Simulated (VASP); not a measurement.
# MnAu2: the relaxed cell at several levels, part 2 of 5

Wanted: equilibrium cells of MnAu2 at many levels, with their cost. The start is a computed cell from the Materials Project.

VASP 6.6.1, plane waves and PAW; the level of theory is named at each step.

So far. Step 2 (Magnetic order: ferromagnetic): The run ends ferromagnetic with a largest moment of 3.75 μB, and the mesh shows no gap.

## 3. Magnetic order: antiferromagnetic, q = (0, 0, 1/2)

This step: LDA, spin-polarised from an antiferromagnetic start; plane waves and PAW (Mn_pv, Au) (VASP 6.6.1).

System of this step: MnAu2. The structure is tetragonal, space group I4/mmm (No. 139). Conventional cell: a = 3.388 Å, b = 3.388 Å, c = 8.755 Å, α = 90.00°, β = 90.00°, γ = 90.00°. Nearest to Mn lie 10 Au at 2.78 to 2.97 Å. Nearest to Au lie 5 Mn at 2.78 to 2.97 Å and 5 Au at 2.81 to 2.86 Å. Farther neighbours are not listed.

Next, a pattern with opposite moments, which needs a doubled cell; q is given in the reciprocal vectors of the primitive cell.

INCAR

```
SYSTEM = MnAu2
PREC = Accurate
ENCUT = 400
EDIFF = 1E-06
NELM = 100
ISMEAR = -1
SIGMA = 0.05
LREAL = .FALSE.
ALGO = Normal
GGA = CA
NBANDS = 46
ISPIN = 2
MAGMOM = 4 -4 0 0 0 0
LASPH = .TRUE.
LMAXMIX = 4
LORBIT = 11
LWAVE = .FALSE.
LCHARG = .FALSE.
KPAR = 8
ISIF = 2
```

POSCAR

```
MnAu2
1.0
   -1.6941179184      1.6941179184      4.3776572986
    1.6941179184     -1.6941179184      4.3776572986
    3.3882358368      3.3882358368     -8.7553145972
Mn Au
2 4
Direct
    0.0000000000      0.0000000000      0.0000000000
    0.0000000000      0.0000000000      0.5000000000
    0.6603277800      0.6603277800      0.0000000000
    0.6603277800      0.6603277800      0.5000000000
    0.3396722200      0.3396722200      0.0000000000
    0.3396722200      0.3396722200      0.5000000000
```

KPOINTS

```
Automatic mesh
0
Gamma
7 7 7
0 0 0
```

Potentials, in the order of the species: Mn_pv and Au (PBE family, release 64).

The run is started by

```sh
$ mpirun -np 8 vasp_std
```

Log:

```text
[banner, memory and clock lines left out]
running    8 mpi-ranks, on    1 nodes
 distrk:  each k-point on    1 cores,    8 groups
 distr:  one band on    1 cores,    1 groups

 POSCAR found type information on POSCAR MnAu
 POSCAR found :  2 types and       6 ions
 [... a notice as in an earlier step ...]

 [... a notice as in an earlier step ...]

 LDA part: xc-table for (Slater(with rela. corr.)+CA(PZ))
 , standard interpolation
 POSCAR, INCAR and KPOINTS ok, starting setup
 FFT: planning ... GRIDC
 FFT: planning ... GRID_SOFT
 FFT: planning ... GRID
 WAVECAR not read
 entering main loop
       N       E                     dE             d eps       ncg     rms          rms(c)
DAV:   1     0.592515103179E+03    0.59252E+03   -0.31939E+04 12736   0.138E+03
DAV:   2    -0.755800684772E+01   -0.60007E+03   -0.56824E+03 12126   0.389E+02
DAV:   3    -0.405766293153E+02   -0.33019E+02   -0.31759E+02 12982   0.992E+01
DAV:   4    -0.411765350575E+02   -0.59991E+00   -0.59826E+00 12874   0.136E+01
DAV:   5    -0.411851259897E+02   -0.85909E-02   -0.85904E-02 12704   0.175E+00    0.218E+01
DAV:   6    -0.381867091044E+02    0.29984E+01   -0.20880E+01 11978   0.368E+01    0.163E+01
DAV:   7    -0.376010612835E+02    0.58565E+00   -0.13069E+01 12998   0.422E+01    0.125E+01
DAV:   8    -0.370808775061E+02    0.52018E+00   -0.11934E+00 12502   0.103E+01    0.538E+00
DAV:   9    -0.370520304098E+02    0.28847E-01   -0.21909E-01 14020   0.424E+00    0.238E+00
DAV:  10    -0.370568753924E+02   -0.48450E-02   -0.46198E-02 12382   0.195E+00    0.587E-01
DAV:  11    -0.370574969622E+02   -0.62157E-03   -0.70291E-03 14488   0.862E-01    0.118E-01
DAV:  12    -0.370576239757E+02   -0.12701E-03   -0.90436E-04 12562   0.189E-01    0.536E-02
DAV:  13    -0.370576211879E+02    0.27878E-05   -0.58560E-05 12770   0.420E-02    0.223E-02
DAV:  14    -0.370576202560E+02    0.93183E-06   -0.43134E-06 12358   0.139E-02
   1 F= -.37057620E+02 E0= -.37038056E+02  d E =-.391284E-01  mag=     0.0000
```

Run time: 71 s. Hardware: 8 MPI ranks of Intel Xeon 6975P-C (Granite Rapids), shared host; peak memory 3.6 GiB; 8.5 min of CPU time.

OUTCAR, selected parts (step 3):

```text
  LATTYP: Found a base centered orthorhombic cell.
 ALAT       =     4.7916890729
 B/A-ratio  =     1.8271875458
 C/A-ratio  =     1.0000000000

 Subroutine GETGRP returns: Found  8 space group operations
 (whereof  8 operations were pure point group operations)

The static configuration has the point symmetry D_2h.

 Found     64 irreducible k-points:

   k-points           NKPTS =     64   k-points in BZ     NKDIM =     64   number of bands    NBANDS=     46

   dimension x,y,z NGX =    36 NGY =   36 NGZ =   70
   dimension x,y,z NGXF=    72 NGYF=   72 NGZF=  140

   ENCUT  =  400.0 eV  29.40 Ry    5.42 a.u.   8.14  8.14 16.28*2*pi/ulx,y,z

   NELECT =      70.0000    total number of electrons

 E-fermi :   8.3478

 spin component 1
 k-point     1 :       0.0000    0.0000    0.0000
  band No.  band energies     occupation
    ...
     31       6.4988      1.00000
     32       6.5858      1.00000
     33       7.1885      1.00000
     34       8.2047      0.94594
     35       8.2168      0.93224
     36       8.4510      0.11279
     37       9.2203      0.00000
     38       9.5513      0.00000
     39      10.8374      0.00000
     40      10.9999      0.00000
    ...

 k-point     2 :       0.1429   -0.0000    0.0000
  band No.  band energies     occupation
    ...
     30       5.9775      1.00000
     31       6.3531      1.00000
     32       6.5543      1.00000
     33       7.0673      1.00000
     34       8.0146      0.99873
     35       8.4306      0.16041
     36       8.5641      0.01305
     37       9.2432      0.00000
     38       9.5473      0.00000
     39      10.4969      0.00000
    ...

 k-point     3 :       0.2857    0.0000    0.0000
  band No.  band energies     occupation
    ...
     31       6.2880      1.00000
     32       6.4642      1.00000
     33       6.9552      1.00000
     34       7.5623      1.00000
     35       8.3035      0.70830
     36       8.4523      0.11022
     37       9.2542      0.00000
     38       9.4865      0.00000
     39       9.9100      0.00000
     40      10.2690      0.00000
    ...

 k-point     4 :       0.4286   -0.0000    0.0000
  band No.  band energies     occupation
    ...
     32       6.7131      1.00000
     33       6.9313      1.00000
     34       7.0378      1.00000
     35       7.3161      1.00000
     36       8.2916      0.75483
     37       8.3965      0.27426
     38       9.2675      0.00000
     39       9.5213      0.00000
     40       9.6897      0.00000
     41       9.7321      0.00000
    ...

  Total       -6.2841619     -6.2841619     -6.6558329      0.0957260     -0.0000000      0.0000000
  in kB     -100.1702898   -100.1702898   -106.0947693      1.5258841     -0.0000000      0.0000000
  external PRESSURE =    -102.1451163 kB  Pullay stress =       0.0000000 kB

  energy-cutoff  :      400.00
  volume of cell :      100.51
      direct lattice vectors                 reciprocal lattice vectors
    -1.694117918  1.694117918  4.377657299     0.000000000  0.295138842  0.114216341
     1.694117918 -1.694117918  4.377657299     0.295138842  0.000000000  0.114216341
     3.388235837  3.388235837 -8.755314597     0.147569421  0.147569421  0.000000000

 POSITION                                       TOTAL-FORCE (eV/Angst)
 -----------------------------------------------------------------------------------
      0.00000      0.00000      0.00000        -0.000000     -0.000000     -0.000000
      1.69412      1.69412     -4.37766        -0.000000     -0.000000     -0.000000
      0.00000      0.00000      5.78138         0.000000      0.000000      0.074841
      1.69412      1.69412      1.40372         0.000000      0.000000      0.074841
      0.00000      0.00000      2.97394        -0.000000     -0.000000     -0.074841
      1.69412      1.69412     -1.40372         0.000000      0.000000     -0.074841
 -----------------------------------------------------------------------------------
    total drift:                               -0.000000      0.000000      0.000000

  FREE ENERGIE OF THE ION-ELECTRON SYSTEM (eV)
  ---------------------------------------------------
  free  energy   TOTEN  =       -37.0576202560 eV

  energy  without entropy=      -37.0184918272  energy(sigma->0) =      -37.03805604

 total charge
# of ion       s       p       d       tot
------------------------------------------
    1        0.265   6.209   4.966  11.440
    2        0.265   6.209   4.966  11.440
    3        0.622   0.378   8.679   9.679
    4        0.622   0.378   8.679   9.679
    5        0.622   0.378   8.679   9.679
    6        0.622   0.378   8.679   9.679
--------------------------------------------------
tot          3.018  13.931  44.647  61.596

 magnetization (x)
# of ion       s       p       d       tot
------------------------------------------
    1        0.024   0.026   3.703   3.753
    2       -0.024  -0.026  -3.703  -3.753
    3       -0.017   0.001   0.012  -0.004
    4        0.017  -0.001  -0.012   0.004
    5       -0.017   0.001   0.012  -0.004
    6        0.017  -0.001  -0.012   0.004
--------------------------------------------------
tot          0.000   0.000  -0.000  -0.000

[... 6 further parts left out ...]
```

At this level the cell is under a tension of 10.2 GPa, so at these settings it is away from equilibrium.

Numbers from this step:

| Item | Value |
| --- | --- |
| electrons | 70 |
| bands | 46 |
| irreducible k-points | 64 |
| symmetry operations | 8 |
| free energy (TOTEN) | -37.06 eV |
| energy at zero smearing | -37.04 eV |
| Fermi energy | 8.348 eV |
| pressure | -10.21 GPa |

Spin moment in the PAW sphere by atom:

| atom | spin moment in the PAW sphere (μB) |
| --- | --- |
| Mn1 | 3.75 |
| Mn2 | -3.75 |
| Au3 | 0.00 |
| Au4 | 0.00 |
| Au5 | 0.00 |
| Au6 | 0.00 |

Force by atom:

| atom | x (eV/Å) | y (eV/Å) | z (eV/Å) | size |
| --- | --- | --- | --- | --- |
| Mn1 | 0.0000 | 0.0000 | 0.0000 | 0.0000 |
| Mn2 | 0.0000 | 0.0000 | 0.0000 | 0.0000 |
| Au3 | 0.0000 | 0.0000 | 0.0748 | 0.0748 |
| Au4 | 0.0000 | 0.0000 | 0.0748 | 0.0748 |
| Au5 | 0.0000 | 0.0000 | -0.0748 | 0.0748 |
| Au6 | 0.0000 | 0.0000 | -0.0748 | 0.0748 |

The energy lies +59.5 meV an atom from the first pattern. The run ends antiferromagnetic with a largest moment of 3.75 μB, and the mesh shows no gap.

## 4. Magnetic order: antiferromagnetic, q = (1/2, 1/2, 1/2)

Next, a pattern with opposite moments, which needs a doubled cell; q is given in the reciprocal vectors of the primitive cell.

INCAR is that of step 3.

POSCAR

```
MnAu2
1.0
   -3.3882358368      3.3882358368      8.7553145972
    0.0000000000      0.0000000000      8.7553145972
    0.0000000000      3.3882358368      0.0000000000
Mn Au
2 4
Direct
    0.0000000000      0.0000000000      0.0000000000
    0.5000000000      0.0000000000      0.0000000000
    0.0000000000      0.6603277800      0.0000000000
    0.5000000000      0.6603277800      0.0000000000
    0.0000000000      0.3396722200      0.0000000000
    0.5000000000      0.3396722200      0.0000000000
```

KPOINTS

```
Automatic mesh
0
Gamma
9 9 9
0 0 0
```

The run is started by

```sh
$ mpirun -np 8 vasp_std
```

Log:

```text
[... set-up lines as in an earlier step ...]
 entering main loop
       N       E                     dE             d eps       ncg     rms          rms(c)
DAV:   1     0.593351207309E+03    0.59335E+03   -0.31834E+04 14944   0.138E+03
DAV:   2    -0.723648749749E+01   -0.60059E+03   -0.56898E+03 14240   0.390E+02
DAV:   3    -0.406403437967E+02   -0.33404E+02   -0.32184E+02 15392   0.996E+01
DAV:   4    -0.412508271187E+02   -0.61048E+00   -0.60858E+00 14940   0.137E+01
DAV:   5    -0.412596471664E+02   -0.88200E-02   -0.88191E-02 14980   0.176E+00    0.216E+01
DAV:   6    -0.380229961891E+02    0.32367E+01   -0.18792E+01 14122   0.355E+01    0.152E+01
DAV:   7    -0.377766243285E+02    0.24637E+00   -0.11530E+01 15160   0.400E+01    0.125E+01
DAV:   8    -0.372456589844E+02    0.53097E+00   -0.96188E-01 14888   0.100E+01    0.527E+00
DAV:   9    -0.372121436912E+02    0.33515E-01   -0.38541E-01 16034   0.619E+00    0.214E+00
DAV:  10    -0.372053653927E+02    0.67783E-02   -0.97957E-02 14726   0.344E+00    0.458E-01
DAV:  11    -0.372051612873E+02    0.20411E-03   -0.83281E-03 15788   0.847E-01    0.128E-01
DAV:  12    -0.372052474870E+02   -0.86200E-04   -0.89096E-04 14712   0.237E-01    0.592E-02
DAV:  13    -0.372052442646E+02    0.32223E-05   -0.72125E-05 15760   0.651E-02    0.230E-02
DAV:  14    -0.372052435936E+02    0.67103E-06   -0.85016E-06 14978   0.234E-02
   1 F= -.37205244E+02 E0= -.37191748E+02  d E =-.269907E-01  mag=     0.0000
```

Wall time 91 s (8 MPI ranks); peak memory 4 GiB; 11 min of CPU time.

From OUTCAR (step 4):

```text
  LATTYP: Found a simple tetragonal cell.
 ALAT       =     3.3882358368
 C/A-ratio  =     2.5840334082

The static configuration has the point symmetry D_4h.

 Found     75 irreducible k-points:

   k-points           NKPTS =     75   k-points in BZ     NKDIM =     75   number of bands    NBANDS=     46

   dimension x,y,z NGX =    70 NGY =   60 NGZ =   24
   dimension x,y,z NGXF=   140 NGYF=  120 NGZF=   48

   ENCUT  =  400.0 eV  29.40 Ry    5.42 a.u.  16.28 14.28  5.53*2*pi/ulx,y,z

   NELECT =      70.0000    total number of electrons

 E-fermi :   8.4234

 spin component 1
 k-point     1 :       0.0000    0.0000    0.0000
  band No.  band energies     occupation
    ...
     30       6.0629      1.00000
     31       6.2158      1.00000
     32       6.4574      1.00000
     33       6.4574      1.00000
     34       6.9643      1.00000
     35       8.6275      0.01660
     36       8.9834      0.00001
     37       9.3200      0.00000
     38       9.3200      0.00000
     39       9.8023      0.00000
    ...

 k-point     2 :       0.1111    0.0000    0.0000
  band No.  band energies     occupation
    ...
     30       5.9980      1.00000
     31       6.2347      1.00000
     32       6.3865      1.00000
     33       6.6019      1.00000
     34       6.9075      1.00000
     35       8.6787      0.00602
     36       9.0082      0.00001
     37       9.1788      0.00000
     38       9.3996      0.00000
     39       9.7089      0.00000
    ...

 k-point     3 :       0.2222    0.0000    0.0000
  band No.  band energies     occupation
    ...
     30       6.0649      1.00000
     31       6.2434      1.00000
     32       6.2755      1.00000
     33       6.7993      1.00000
     34       6.8152      1.00000
     35       8.7316      0.00210
     36       8.9039      0.00007
     37       8.9911      0.00001
     38       9.5920      0.00000
     39       9.5963      0.00000
    ...

 k-point     4 :       0.3333    0.0000    0.0000
  band No.  band energies     occupation
    ...
     31       6.1600      1.00000
     32       6.2818      1.00000
     33       6.8414      1.00000
     34       6.9403      1.00000
     35       7.8103      1.00000
     36       8.5732      0.04757
     37       8.7762      0.00086
     38       9.2934      0.00000
     39       9.5374      0.00000
     40       9.8003      0.00000
    ...

  Total       -6.2198904     -6.2198904     -6.2194889      0.0000000      0.0000000      0.0000000
  in kB      -99.1457946    -99.1457946    -99.1393933      0.0000000      0.0000000      0.0000000
  external PRESSURE =     -99.1436609 kB  Pullay stress =       0.0000000 kB

  energy-cutoff  :      400.00
  volume of cell :      100.51
      direct lattice vectors                 reciprocal lattice vectors
    -3.388235837  3.388235837  8.755314597    -0.295138842  0.000000000  0.000000000
     0.000000000  0.000000000  8.755314597     0.295138842  0.000000000  0.114216341
     0.000000000  3.388235837  0.000000000     0.295138842  0.295138842  0.000000000

 POSITION                                       TOTAL-FORCE (eV/Angst)
 -----------------------------------------------------------------------------------
      0.00000      0.00000      0.00000         0.000000      0.000000      0.000000
     -1.69412      1.69412      4.37766         0.000000      0.000000      0.000000
      0.00000      0.00000      5.78138         0.000000     -0.000000      0.100095
     -1.69412      1.69412     10.15903         0.000000     -0.000000      0.100095
      0.00000      0.00000      2.97394        -0.000000      0.000000     -0.100095
     -1.69412      1.69412      7.35159        -0.000000      0.000000     -0.100095
 -----------------------------------------------------------------------------------
    total drift:                               -0.000000      0.000000      0.000000

  FREE ENERGIE OF THE ION-ELECTRON SYSTEM (eV)
  ---------------------------------------------------
  free  energy   TOTEN  =       -37.2052435936 eV

  energy  without entropy=      -37.1782528487  energy(sigma->0) =      -37.19174822

 total charge
# of ion       s       p       d       tot
------------------------------------------
    1        0.268   6.209   4.959  11.436
    2        0.268   6.209   4.959  11.436
    3        0.625   0.380   8.676   9.681
    4        0.625   0.380   8.676   9.681
    5        0.625   0.380   8.676   9.681
    6        0.625   0.380   8.676   9.681
--------------------------------------------------
tot          3.036  13.937  44.622  61.594

 magnetization (x)
# of ion       s       p       d       tot
------------------------------------------
    1        0.024   0.018   3.767   3.808
    2       -0.024  -0.018  -3.767  -3.808
    3        0.019   0.005  -0.075  -0.050
    4       -0.019  -0.005   0.075   0.050
    5        0.019   0.005  -0.075  -0.050
    6       -0.019  -0.005   0.075   0.050
--------------------------------------------------
tot          0.000   0.000   0.000   0.000

[... 1 part as in an earlier step ...]

[... 6 further parts left out ...]
```

At this level the cell is under a tension of 9.9 GPa, so at these settings it is away from equilibrium.

Numbers from this step:

* irreducible k-points: 75
* symmetry operations: 16
* free energy (TOTEN): -37.21 eV
* energy at zero smearing: -37.19 eV
* Fermi energy: 8.423 eV
* pressure: -9.914 GPa

Spin moment in the PAW sphere by atom:

| atom | spin moment in the PAW sphere (μB) |
| --- | --- |
| Mn1 | 3.81 |
| Mn2 | -3.81 |
| Au3 | -0.05 |
| Au4 | 0.05 |
| Au5 | -0.05 |
| Au6 | 0.05 |

Force by atom:

| atom | x (eV/Å) | y (eV/Å) | z (eV/Å) | size |
| --- | --- | --- | --- | --- |
| Mn1 | 0.000 | 0.000 | 0.000 | 0.000 |
| Mn2 | 0.000 | 0.000 | 0.000 | 0.000 |
| Au3 | 0.000 | 0.000 | 0.100 | 0.100 |
| Au4 | 0.000 | 0.000 | 0.100 | 0.100 |
| Au5 | 0.000 | 0.000 | -0.100 | 0.100 |
| Au6 | 0.000 | 0.000 | -0.100 | 0.100 |

The energy lies +33.8 meV an atom from the first pattern. The run ends antiferromagnetic with a largest moment of 3.81 μB, and the mesh shows no gap.

(Continued in part 3 of 5.)

[Lines on the potential files, build, host, timing and source positions are cut from VASP's logs without a mark.]

[Logs are printed without paths, hosts, clocks, repeated set-up lines and the standing remarks that a program may print on its own settings, such as how far it seeks lower states.]

[Hosts, paths, dates, database ids (printed as entryN), source tags and the programs' standing remarks are cut or masked in the printed files.]

[A measured line is paired with the nearest computed mode of its activity, which favours agreement.]

[In band tables of VASP the shares of atoms and orbitals are scaled to a sum of 1 inside the atoms' spheres.]
